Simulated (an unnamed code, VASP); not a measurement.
# HfO2 in two plane-wave programs

Wanted: the spread between two codes on one cell, functional and k mesh. The cell is taken from a series of runs on this material, whose earlier steps may have relaxed, scaled, displaced or heated it; both programs get it as it stands.

Method: plane waves, with VASP 6.6.1 beside it; PBEsol, in the unnamed code.

## (1) Set-up

Symmetry: Fm-3m, No. 225, cubic system. Conventional cell: a = 5.078 Å, b = 5.078 Å, c = 5.078 Å, α = 90.00°, β = 90.00°, γ = 90.00°. O has 4 Hf at 2.20 Å nearest. Nearest to Hf lie 8 O at 2.20 Å. Farther neighbours and most contacts between anions are not listed.

## (2) VASP: zone-centre phonons, PBEsol, pair 1

Second derivatives magnify differences that forces hide, and they need a tight electronic threshold.

Lines of VASP's logs that name or quote its potential files are left out.

File INCAR:

```
SYSTEM = HfO2
PREC = Accurate
ENCUT = 600
EDIFF = 1E-08
NELM = 120
ISMEAR = 0
SIGMA = 0.01
LREAL = .FALSE.
ALGO = Normal
GGA = PS
NBANDS = 17
LASPH = .TRUE.
LORBIT = 11
LWAVE = .FALSE.
LCHARG = .FALSE.
ISIF = 2
IBRION = 8
LEPSILON = .TRUE.
GGA_COMPAT = .FALSE.
EFERMI = MIDGAP
KPAR = 2
```

File POSCAR:

```
HfO2
1.0
    0.0000000000      2.5389586091      2.5389586091
    2.5389586091      0.0000000000      2.5389586091
    2.5389586091      2.5389586091      0.0000000000
O Hf
2 1
Direct
    0.2500000000      0.2500000000      0.2500000000
    0.7500000000      0.7500000000      0.7500000000
    0.0000000000      0.0000000000      0.0000000000
```

File KPOINTS:

```
Automatic mesh
0
Gamma
8 8 8
0 0 0
```

PAW data sets: O and Hf_pv (PBE family, release 64).

Started as:

```sh
$ mpirun -np 2 vasp_std
```

Numbers of over 12 decimals in the logs are rounded to 6 here.

The log of the run:

```text
[banner, memory and clock lines left out]
running    2 mpi-ranks, on    1 nodes
 distrk:  each k-point on    1 cores,    2 groups
 distr:  one band on    1 cores,    1 groups

 POSCAR found type information on POSCAR O Hf
 POSCAR found :  2 types and       3 ions
|                                                                             |
|               ----> ADVICE to this user running VASP <----                  |
|                                                                             |
|     You enforced a specific xc type in the INCAR file but a different       |
|     [... a line on the potential file left out ...]
|     I HOPE YOU KNOW WHAT YOU ARE DOING!                                     |
|                                                                             |

 LDA part: xc-table for (Slater+PW92), standard interpolation
 POSCAR, INCAR and KPOINTS ok, starting setup
 FFT: planning ... GRIDC
 FFT: planning ... GRID_SOFT
 FFT: planning ... GRID
 WAVECAR not read
 entering main loop
       N       E                     dE             d eps       ncg     rms          rms(c)
DAV:   1     0.103469633475E+03    0.10347E+03   -0.14024E+04   986   0.144E+03
DAV:   2    -0.327313672376E+02   -0.13620E+03   -0.13351E+03  1309   0.318E+02
DAV:   3    -0.368532979000E+02   -0.41219E+01   -0.41147E+01  1118   0.503E+01
DAV:   4    -0.368755708186E+02   -0.22273E-01   -0.22269E-01  1341   0.412E+00
DAV:   5    -0.368757254727E+02   -0.15465E-03   -0.15465E-03  1137   0.304E-01    0.486E+01
DAV:   6    -0.317917321988E+02    0.50840E+01   -0.20833E+01  1026   0.322E+01    0.420E+01
DAV:   7    -0.316650096691E+02    0.12672E+00   -0.75235E-01  1109   0.719E+00    0.285E+01
DAV:   8    -0.316314096869E+02    0.33600E-01   -0.26907E-01  1018   0.489E+00    0.787E+00
DAV:   9    -0.316127372670E+02    0.18672E-01   -0.59466E-02  1028   0.210E+00    0.242E+00
DAV:  10    -0.316125587061E+02    0.17856E-03   -0.35375E-03  1181   0.459E-01    0.952E-02
DAV:  11    -0.316125486366E+02    0.10070E-04   -0.17231E-04  1079   0.112E-01    0.147E-01
DAV:  12    -0.316125535752E+02   -0.49385E-05   -0.27591E-05  1092   0.382E-02    0.380E-02
DAV:  13    -0.316125541122E+02   -0.53709E-06   -0.78354E-07  1219   0.762E-03    0.884E-03
DAV:  14    -0.316125541953E+02   -0.83098E-07   -0.57425E-08  1145   0.196E-03    0.128E-03
DAV:  15    -0.316125541863E+02    0.90279E-08   -0.45312E-09   791   0.527E-04
   1 F= -.31612554E+02 E0= -.31612554E+02  d E =0.000000E+00
 Linear response reoptimize wavefunctions to high precision
DAV:   1    -0.316125541848E+02    0.14882E-08   -0.32497E-10   661   0.145E-04
DAV:   2    -0.316125541848E+02    0.27967E-10   -0.20903E-11   517   0.381E-05
 Linear response G [H, r] |phi>, progress :
  Direction:   1
       N       E                     dE             d eps       ncg     rms
RMM:   1    -0.917337129506E+02   -0.91734E+02    0.71652E+02  1442   0.190E+02
RMM:   2    -0.900265517507E+02    0.17072E+01   -0.21122E+01  1597   0.308E+01
RMM:   3    -0.900681937894E+02   -0.41642E-01   -0.10460E+00  1957   0.421E+00
RMM:   4    -0.900761241560E+02   -0.79304E-02   -0.69349E-02  2019   0.930E-01
RMM:   5    -0.900770987635E+02   -0.97461E-03   -0.49638E-03  2045   0.212E-01
RMM:   6    -0.900771532673E+02   -0.54504E-04   -0.46892E-04  2045   0.530E-02
RMM:   7    -0.900771554683E+02   -0.22009E-05   -0.26028E-05  2038   0.129E-02
RMM:   8    -0.900771554523E+02    0.15980E-07    0.14986E-04  1873   0.351E-03
RMM:   9    -0.900771555160E+02   -0.63718E-07    0.14691E-04  1743   0.134E-03
RMM:  10    -0.900771553648E+02    0.15120E-06    0.28764E-05  1642   0.742E-04
RMM:  11    -0.900771556810E+02   -0.31624E-06   -0.12366E-05  1413   0.584E-04
RMM:  12    -0.900771553089E+02    0.37213E-06   -0.50867E-06  1234   0.539E-04
RMM:  13    -0.900771555685E+02   -0.25957E-06   -0.11986E-05  1156   0.527E-04
RMM:  14    -0.900771556418E+02   -0.73321E-07   -0.29982E-04  1124   0.523E-04
RMM:  15    -0.900771556347E+02    0.71149E-08    0.15887E-04  1086   0.518E-04
 Linear response G [H, r] |phi>, progress :
  Direction:   2
       N       E                     dE             d eps       ncg     rms
RMM:   1    -0.880859016106E+02   -0.88086E+02    0.76521E+02  1456   0.190E+02
RMM:   2    -0.864265727125E+02    0.16593E+01   -0.20921E+01  1603   0.307E+01
RMM:   3    -0.864529549041E+02   -0.26382E-01   -0.87268E-01  1972   0.411E+00
RMM:   4    -0.864606232747E+02   -0.76684E-02   -0.52338E-02  2017   0.896E-01
RMM:   5    -0.864612524731E+02   -0.62920E-03   -0.44571E-03  2025   0.208E-01
RMM:   6    -0.864612982657E+02   -0.45793E-04   -0.45375E-04  2041   0.541E-02
RMM:   7    -0.864613001950E+02   -0.19293E-05   -0.22848E-05  2021   0.127E-02
RMM:   8    -0.864612997427E+02    0.45225E-06    0.32797E-04  1869   0.364E-03
[...]
change of polarisation eV/A/(eV/A) component  1 :     0.836     0.010    -0.014
 dielectric tensor                  component  1 :     5.623     0.058    -0.077
 Linear response to external field (no local field effect), progress :
  Direction:   2
       N       E                     dE             d eps       ncg     rms          rms(c)
RMM:   1    -0.362850708539E+00   -0.36285E+00   -0.14893E+00  2098   0.381E+00
RMM:   2    -0.369316836923E+00   -0.64661E-02   -0.10438E-02  1592   0.656E-01
[...]
dielectric tensor                  component  1 :     5.337     0.059    -0.012
 Linear response to external field, progress :
  Direction:   2
       N       E                     dE             d eps       ncg     rms          rms(c)
RMM:   1    -0.399846174033E+00   -0.39985E+00   -0.16995E+00  4135   0.391E+00
RMM:   2    -0.406542635177E+00   -0.66965E-02   -0.12432E-02  3231   0.680E-01    0.154E+00
RMM:   3    -0.399717711314E+00    0.68249E-02   -0.63228E-03  3091   0.591E-01    0.814E-01
RMM:   4    -0.411606681407E+00   -0.11889E-01   -0.78587E-03  3315   0.664E-01    0.154E-01
RMM:   5    -0.414259821713E+00   -0.26531E-02   -0.22070E-04  3267   0.112E-01    0.631E-02
RMM:   6    -0.415659628815E+00   -0.13998E-02   -0.18224E-05  3500   0.347E-02    0.239E-02
RMM:   7    -0.415848164409E+00   -0.18854E-03   -0.17785E-06  3529   0.909E-03    0.584E-03
RMM:   8    -0.415876243996E+00   -0.28080E-04   -0.13646E-07  3496   0.252E-03    0.564E-04
RMM:   9    -0.415885011561E+00   -0.87676E-05   -0.15441E-08  3492   0.799E-04    0.199E-04
RMM:  10    -0.415885388969E+00   -0.37741E-06   -0.23649E-09  3348   0.208E-04    0.930E-05
RMM:  11    -0.415885931225E+00   -0.54226E-06   -0.32665E-09  2620   0.846E-05    0.339E-05
RMM:  12    -0.415885972181E+00   -0.40956E-07    0.25447E-09  1536   0.444E-05    0.161E-05
RMM:  13    -0.415885913051E+00    0.59130E-07    0.25006E-09  1201   0.430E-05    0.495E-07
 change of polarisation eV/A/(eV/A) component  2 :     0.009     0.785    -0.005
 dielectric tensor                  component  2 :     0.049     5.337    -0.026
 Linear response to external field, progress :
  Direction:   3
       N       E                     dE             d eps       ncg     rms          rms(c)
RMM:   1    -0.399743676880E+00   -0.39974E+00   -0.16985E+00  4128   0.391E+00
RMM:   2    -0.406541021375E+00   -0.67973E-02   -0.12508E-02  3232   0.681E-01    0.153E+00
RMM:   3    -0.399717469348E+00    0.68236E-02   -0.63257E-03  3097   0.590E-01    0.814E-01
RMM:   4    -0.411608000955E+00   -0.11891E-01   -0.78536E-03  3309   0.664E-01    0.154E-01
RMM:   5    -0.414255529221E+00   -0.26475E-02   -0.22025E-04  3265   0.112E-01    0.632E-02
RMM:   6    -0.415659428625E+00   -0.14039E-02   -0.18296E-05  3498   0.348E-02    0.238E-02
RMM:   7    -0.415847993342E+00   -0.18856E-03   -0.17729E-06  3530   0.908E-03    0.583E-03
RMM:   8    -0.415876115198E+00   -0.28122E-04   -0.13712E-07  3488   0.252E-03    0.555E-04
RMM:   9    -0.415884964221E+00   -0.88490E-05   -0.17849E-08  3502   0.801E-04    0.197E-04
RMM:  10    -0.415885311551E+00   -0.34733E-06   -0.12739E-08  3326   0.207E-04    0.928E-05
RMM:  11    -0.415885863325E+00   -0.55177E-06   -0.14009E-07  2622   0.851E-05    0.343E-05
RMM:  12    -0.415885906430E+00   -0.43106E-07    0.39373E-09  1530   0.444E-05    0.164E-05
RMM:  13    -0.415885843291E+00    0.63139E-07    0.11564E-08  1197   0.429E-05    0.592E-07
 change of polarisation eV/A/(eV/A) component  3 :     0.001     0.007     0.785
 dielectric tensor                  component  3 :     0.004     0.037     5.337
 Linear response DOF=           2
 Linear response progress:
  Degree of freedom:   1/  2
       N       E                     dE             d eps       ncg     rms          rms(c)
RMM:   1    -0.373596939477E+00   -0.37360E+00    0.23786E-01  6954   0.376E+00
RMM:   2    -0.362837050491E+00    0.10760E-01   -0.10380E-02  4994   0.670E-01    0.662E-01
RMM:   3    -0.364164475199E+00   -0.13274E-02   -0.82018E-04  4778   0.177E-01    0.403E-01
RMM:   4    -0.366298875348E+00   -0.21344E-02   -0.67664E-04  4786   0.172E-01    0.438E-02
RMM:   5    -0.366054619337E+00    0.24426E-03   -0.33194E-05  5393   0.338E-02    0.284E-02
RMM:   6    -0.366020255549E+00    0.34364E-04   -0.15607E-06  5792   0.625E-03    0.259E-02
RMM:   7    -0.366017073133E+00    0.31824E-05   -0.95907E-08  5706   0.166E-03    0.126E-02
RMM:   8    -0.366015204590E+00    0.18685E-05   -0.75311E-08  5524   0.256E-03    0.708E-03
RMM:   9    -0.366017808831E+00   -0.26042E-05   -0.43359E-09  5689   0.385E-04    0.253E-03
RMM:  10    -0.366018217096E+00   -0.40826E-06   -0.15024E-09  6058   0.108E-04    0.316E-04
RMM:  11    -0.366018011196E+00    0.20590E-06   -0.90709E-09  6078   0.524E-05    0.660E-04
RMM:  12    -0.366017985496E+00    0.25699E-07   -0.10342E-08  6253   0.237E-05    0.165E-04
RMM:  13    -0.366017995923E+00   -0.10427E-07   -0.65725E-09  6075   0.149E-05    0.201E-05
RMM:  14    -0.366017999005E+00   -0.30824E-08   -0.38443E-09  5358   0.110E-05    0.159E-05
 first order change of Fermi-energy   0.21018E-04
 force on displaced ion       1 direction 1 : -10.300   0.000   0.000
 Born effective charge ion    1 direction 1 :  -2.758   0.000   0.000
 Linear response progress:
  Degree of freedom:   2/  2
       N       E                     dE             d eps       ncg     rms          rms(c)
RMM:   1    -0.233383720552E+00   -0.23338E+00    0.21695E+00  2465   0.968E+00
RMM:   2    -0.226970978292E+00    0.64127E-02   -0.28364E-02  3026   0.115E+00    0.769E-01
RMM:   3    -0.226087057488E+00    0.88392E-03   -0.99621E-04  3657   0.158E-01    0.403E-01
RMM:   4    -0.225398784291E+00    0.68827E-03   -0.11619E-04  3915   0.666E-02    0.188E-01
RMM:   5    -0.224990607588E+00    0.40818E-03   -0.23023E-05  3912   0.349E-02    0.177E-02
RMM:   6    -0.225003331161E+00   -0.12724E-04   -0.30974E-06  4051   0.998E-03    0.156E-02
RMM:   7    -0.225007377678E+00   -0.40465E-05   -0.39186E-07  4412   0.249E-03    0.113E-02
RMM:   8    -0.225003320370E+00    0.40573E-05   -0.35871E-06  3810   0.119E-03    0.978E-04
RMM:   9    -0.225002833409E+00    0.48696E-06   -0.23127E-06  4548   0.397E-04    0.461E-04
RMM:  10    -0.225003301545E+00   -0.46814E-06   -0.15730E-06  4131   0.156E-04    0.862E-05
RMM:  11    -0.225003338820E+00   -0.37274E-07   -0.78764E-07  4364   0.663E-05    0.997E-05
RMM:  12    -0.225003351617E+00   -0.12797E-07   -0.48567E-07  4473   0.342E-05    0.323E-05
RMM:  13    -0.225003365343E+00   -0.13726E-07   -0.28568E-07  4044   0.214E-05    0.202E-05
RMM:  14    -0.225003369327E+00   -0.39843E-08   -0.14772E-07  3368   0.159E-05    0.991E-06
RMM:  15    -0.225003372618E+00   -0.32907E-08   -0.84250E-08  3030   0.134E-05    0.115E-06
 first order change of Fermi-energy   0.11834E-03
 force on displaced ion       3 direction 1 :  -4.397   0.000   0.000
 Born effective charge ion    3 direction 1 :   5.517   0.000   0.000
 Born effective charges drift removed
 Linear response finished
```

(Part 1 of 3 ends here.)

[Lines on the potential files, build, host, timing and source positions are cut from VASP's logs without a mark.]

[Logs are printed without paths, hosts, clocks, repeated set-up lines and the standing remarks that a program may print on its own settings, such as how far it seeks lower states.]

[Hosts, paths, dates, database ids (printed as entryN), source tags and the programs' standing remarks are cut or masked in the printed files.]

[VASP runs that did not converge can be left out without a line of their own.]
